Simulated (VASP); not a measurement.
# LiSi15HC16 (a cell with a defect) in VASP: further runs, part 2 of 2

VASP 6.6.1.

## (3) Single point, LDA

INCAR

```
PREC = Accurate ; ENCUT = 650
EDIFF = 1E-6 ; ISMEAR = -1
SIGMA = 0.01 ; LREAL = Auto
LASPH = T ; NELM = 120
ALGO = Normal ; ISIF = 2
LWAVE = F ; LCHARG = F
GGA = CA ; NBANDS = 86
NELECT = 130.0 ; GGA_COMPAT = F
```

KPOINTS

```
Automatic mesh
0
Gamma
  1 1 1
  0.25 0.25 0.25
```

POSCAR

```
LiSi15HC16
1.0
    6.1879230256      0.0000000581      0.0000000000
   -3.0939615631      5.3588985078      0.0000000000
    0.0000000000      0.0000000000     10.1287833594
Si Li C H
15 1 16 1
Direct
    0.3370314589      0.1705161714      0.9371523379
    0.0062474055      0.0095026095      0.6890494083
    0.0028372358      0.0097442360      0.1881121731
    0.3357147913      0.6681411537      0.9366602357
    0.1697110087      0.8294978692      0.4365203786
    0.0042003864      0.5052740795      0.6805435543
    0.0028305666      0.4995291737      0.1897278483
    0.8382974573      0.1716208705      0.9374610594
    0.6701928286      0.3451427325      0.4402715897
    0.5028237331      0.0025737986      0.6860296854
    0.5009307326      0.0053720593      0.1883270527
    0.8364550594      0.6688958769      0.9356070687
    0.6518534987      0.8263345192      0.4364098345
    0.5034496936      0.5043576320      0.6811772739
    0.4918339326      0.4982276758      0.1885809462
    0.1548529632      0.3207309590      0.4355175427
    0.3401215551      0.1712543773      0.7507436111
    0.1641544829      0.3357612430      0.2384976633
   -0.0206294746     -0.0358153467      0.5070358139
    0.0011587088      0.0007346376     -0.0010791199
    0.3371049434      0.6692265727      0.7499654701
    0.1662326782      0.8382393490      0.2486182128
   -0.0035348605      0.5059398161      0.5014197120
    0.0017009101      0.5056720555      0.0002008112
    0.8377099340      0.1723226403      0.7505254478
    0.6662626664      0.3390267456      0.2497869163
    0.5014177506      0.0050571497      0.5008436619
    0.5027623933      0.0036851066      0.0005100746
    0.8379678656      0.6711934391      0.7529288187
    0.6641557630      0.8366167484      0.2476164336
    0.5081616442      0.5057290431      0.5020104873
    0.5050936992      0.5045502646     -0.0005796825
    0.8749717807      0.7626552207      0.5389874251
```

Potentials or basis: VASP PAW LDA potentials, release 64 (Si, Li_sv, C, H).

Started as:

```bash
cat potpaw_LDA.64/Si/POTCAR potpaw_LDA.64/Li_sv/POTCAR potpaw_LDA.64/C/POTCAR potpaw_LDA.64/H/POTCAR > POTCAR
mpirun -np 1 vasp_std > vasp.out
```

OUTCAR:

```text
PREC = Accurate
   ENCUT = 650
   EDIFF = 1E-6
   ISMEAR = -1
   LREAL = Auto
   LASPH = T
   NELM = 120
   ISIF = 2
   GGA = CA
   NELECT = 130.0

 ion  position               nearest neighbor table
   1  0.337  0.171  0.937-  17 1.89  28 1.89  32 1.90  20 1.91   2 3.08   4 3.08  12 3.09   8 3.09
                            15 3.09  11 3.10   8 3.10  12 3.10   4 3.10  10 3.11   3 3.11
   2  0.006  0.010  0.689-  19 1.86  25 1.88  17 1.90  29 1.92  33 2.02  14 3.07   6 3.08   1 3.08
                             8 3.08  12 3.09  10 3.09  10 3.09   6 3.12  14 3.12
   3  0.003  0.010  0.188-  18 1.82  22 1.90  30 1.91  20 1.92  15 3.02   7 3.03   8 3.08  11 3.09
                            11 3.10   1 3.11   5 3.13  13 3.14  12 3.14
   4  0.336  0.668  0.937-  21 1.89  32 1.89  24 1.90  28 1.91   8 3.08   1 3.08  12 3.09  15 3.09
                            12 3.10   1 3.10  10 3.11   8 3.11   7 3.12  11 3.12  14 3.14   6 3.14
   5  0.170  0.829  0.437-  23 1.86  19 1.89  27 1.89  22 1.90  33 1.95  13 2.99   6 3.02   9 3.05
                             7 3.06  11 3.08  10 3.09   3 3.13   9 3.15
   6  0.004  0.505  0.681-  23 1.81  21 1.92  25 1.92  29 1.93   9 3.02   5 3.02   2 3.08  10 3.08
                            14 3.09  14 3.10  10 3.11   2 3.12  12 3.13   4 3.14
   7  0.003  0.500  0.190-  18 1.81  26 1.90  22 1.91  24 1.92  15 3.03   3 3.03   5 3.06  11 3.08
                             8 3.10   9 3.10  11 3.11   4 3.12  12 3.14
   8  0.838  0.172  0.937-  25 1.89  20 1.89  24 1.90  28 1.91   4 3.08   2 3.08  12 3.08   3 3.08
                             1 3.09   1 3.10   7 3.10  12 3.11   4 3.11  10 3.12  11 3.12
   9  0.670  0.345  0.440-  31 1.84  23 1.85  27 1.92  26 1.93  14 3.00   6 3.02  13 3.04   5 3.05
                            10 3.09   7 3.10  15 3.11  11 3.13   5 3.15
  10  0.503  0.003  0.686-  27 1.88  17 1.89  21 1.90  25 1.91  13 3.07   6 3.08  14 3.09   9 3.09
                             2 3.09   5 3.09   2 3.09  14 3.10   6 3.11   4 3.11   1 3.11   8 3.12
  11  0.501  0.005  0.188-  30 1.88  26 1.89  22 1.89  28 1.90  13 3.07   5 3.08  15 3.08   7 3.08
                             3 3.09   1 3.10   3 3.10   7 3.11  15 3.11   8 3.12   4 3.12   9 3.13
  12  0.836  0.669  0.936-  29 1.85  24 1.88  32 1.89  20 1.89   8 3.08   1 3.09   4 3.09   2 3.09
                             4 3.10   1 3.10   8 3.11  14 3.13   6 3.13   7 3.14   3 3.14
  13  0.652  0.826  0.436-  31 1.84  27 1.88  19 1.90  30 1.91  33 1.92   5 2.99  14 3.02   9 3.04
                            15 3.06  10 3.07  11 3.07   3 3.14
  14  0.503  0.504  0.681-  31 1.81  21 1.91  17 1.92  29 1.93   9 3.00  13 3.02   2 3.07  10 3.09
[... 239 lines left out ...]
 number of electron     129.9999997 magnetization

 Free energy of the ion-electron system (eV)
  ---------------------------------------------------
  ext. energy  EPLUGINS =         0.00000000
  ---------------------------------------------------
  free energy    TOTEN  =      -249.80188999 eV

  energy without entropy =     -249.80188999  energy(sigma->0) =     -249.80188999

 E-fermi :   8.5102     XC(G=0): -11.4889

 val. band max:        8.2562027620   @ k =   0.2500   0.2500   0.2500
 cond. band min:      10.9727581109   @ k =  -0.2500   0.5000   0.2500
 fundamental gap:      2.7165553489
 Fermi energy:         8.5101725794

 k-point     1 :       0.2500    0.2500    0.2500
  band No.  band energies     occupation
      1     -33.7186      2.00000
      2      -7.1510      2.00000
      3      -6.6655      2.00000
      4      -6.0462      2.00000
      5      -5.8766      2.00000
      6      -5.6117      2.00000
[... 469 lines left out ...]
     76      13.0279      0.00000
     77      13.1035      0.00000
 [bands above 77 left out]

------------------------ aborting loop because EDIFF is reached ----------------------------------------

  FORCE on cell =-STRESS in cart. coord.  units (eV):
  Direction    XX          YY          ZZ          XY          YZ          ZX
  --------------------------------------------------------------------------------------
  -------------------------------------------------------------------------------------
  Total        8.8250276      3.5251599     20.1221962     -1.5204099      1.2846499      0.1873780
  in kB       42.0967855     16.8155735     95.9860771     -7.2525973      6.1279846      0.8938227
  external PRESSURE =      51.6328120 kB  Pullay stress =       0.0000000 kB

 VOLUME and BASIS-vectors are now :
 -----------------------------------------------------------------------------
  energy-cutoff  :      650.00
  volume of cell :      335.88
      direct lattice vectors                 reciprocal lattice vectors
     6.187923026  0.000000058  0.000000000     0.161605112  0.093302757  0.000000000
    -3.093961563  5.358898508  0.000000000    -0.000000002  0.186605511  0.000000000
     0.000000000  0.000000000 10.128783359     0.000000000  0.000000000  0.098728541

 POSITION                                       TOTAL-FORCE (eV/Angst)
 -----------------------------------------------------------------------------------
      1.55795      0.91378      9.49221        -0.116793      0.071877      0.026107
      0.00926      0.05092      6.97923         0.055569     -0.085726     -0.030747
     -0.01259      0.05222      1.90535        -0.095963      0.099481      0.055713
      0.01017      3.58050      9.48723        -0.065418      0.056563     -0.020998
     -1.51628      4.44519      4.42142         0.129354     -0.212059      0.074696
     -1.53731      2.70771      6.89308         0.071138     -0.044111     -0.056907
[... 25 lines left out ...]
      1.56442      2.70383     10.12291         0.039314     -0.034629      0.017837
      3.05463      4.08699      5.45929         0.069517     -0.165678      0.046701
 -----------------------------------------------------------------------------------
    total drift:                               -0.012838      0.032200      0.019476

  FREE ENERGIE OF THE ION-ELECTRON SYSTEM (eV)
  ---------------------------------------------------
  free  energy   TOTEN  =      -249.8018899897 eV

  energy  without entropy=     -249.8018899897  energy(sigma->0) =     -249.80188999
```

Run time: 7.1 min. Hardware: 1 thread of Intel Xeon (Emerald Rapids), shared host; peak memory 0.48 GiB.

Results:

| Quantity | Value |
| --- | --- |
| Free energy | -249.8019 eV |
| Largest force | 0.341 eV/Å |

Forces on the atoms (eV/Å):
```
Si  -0.117  0.072  0.026
Si   0.056 -0.086 -0.031
Si  -0.096  0.099  0.056
Si  -0.065  0.057 -0.021
Si   0.129 -0.212  0.075
Si   0.071 -0.044 -0.057
Si  -0.099  0.064 -0.069
Si  -0.116  0.047 -0.032
Si   0.220 -0.038  0.014
Si   0.115 -0.041 -0.027
Si  -0.115  0.074  0.002
Si  -0.120  0.069 -0.015
Si   0.013  0.049 -0.138
Si   0.015 -0.008 -0.021
Si  -0.131  0.037  0.044
Li   0.179  0.013  0.011
C   -0.158  0.091 -0.068
C    0.254 -0.141 -0.123
C    0.023  0.138  0.101
C    0.072 -0.063  0.017
C   -0.107  0.091  0.029
C    0.186 -0.112 -0.053
C   -0.289  0.174  0.048
C    0.045 -0.071 -0.037
C   -0.183  0.060  0.033
C    0.126 -0.113 -0.071
C   -0.110  0.023  0.048
C    0.066 -0.038  0.001
C   -0.075  0.109 -0.029
C    0.158 -0.099  0.139
C   -0.057 -0.002  0.083
C    0.039 -0.035  0.018
H    0.070 -0.166  0.047
```

Levels at points of the mesh, in eV from the Fermi level:
```
           k point  band 63  band 64  band 65  band 66  band 67  band 68
(0.25, 0.25, 0.25)    -1.22    -0.77    -0.25     2.51     2.62     2.91
```

Caveat: the k points lie up to 0.59 Å⁻¹ apart; the cell carries a net charge on a neutralising background, which shifts energy and pressure; the cell is charged against a uniform background, so pressure and absolute levels hang on convention.
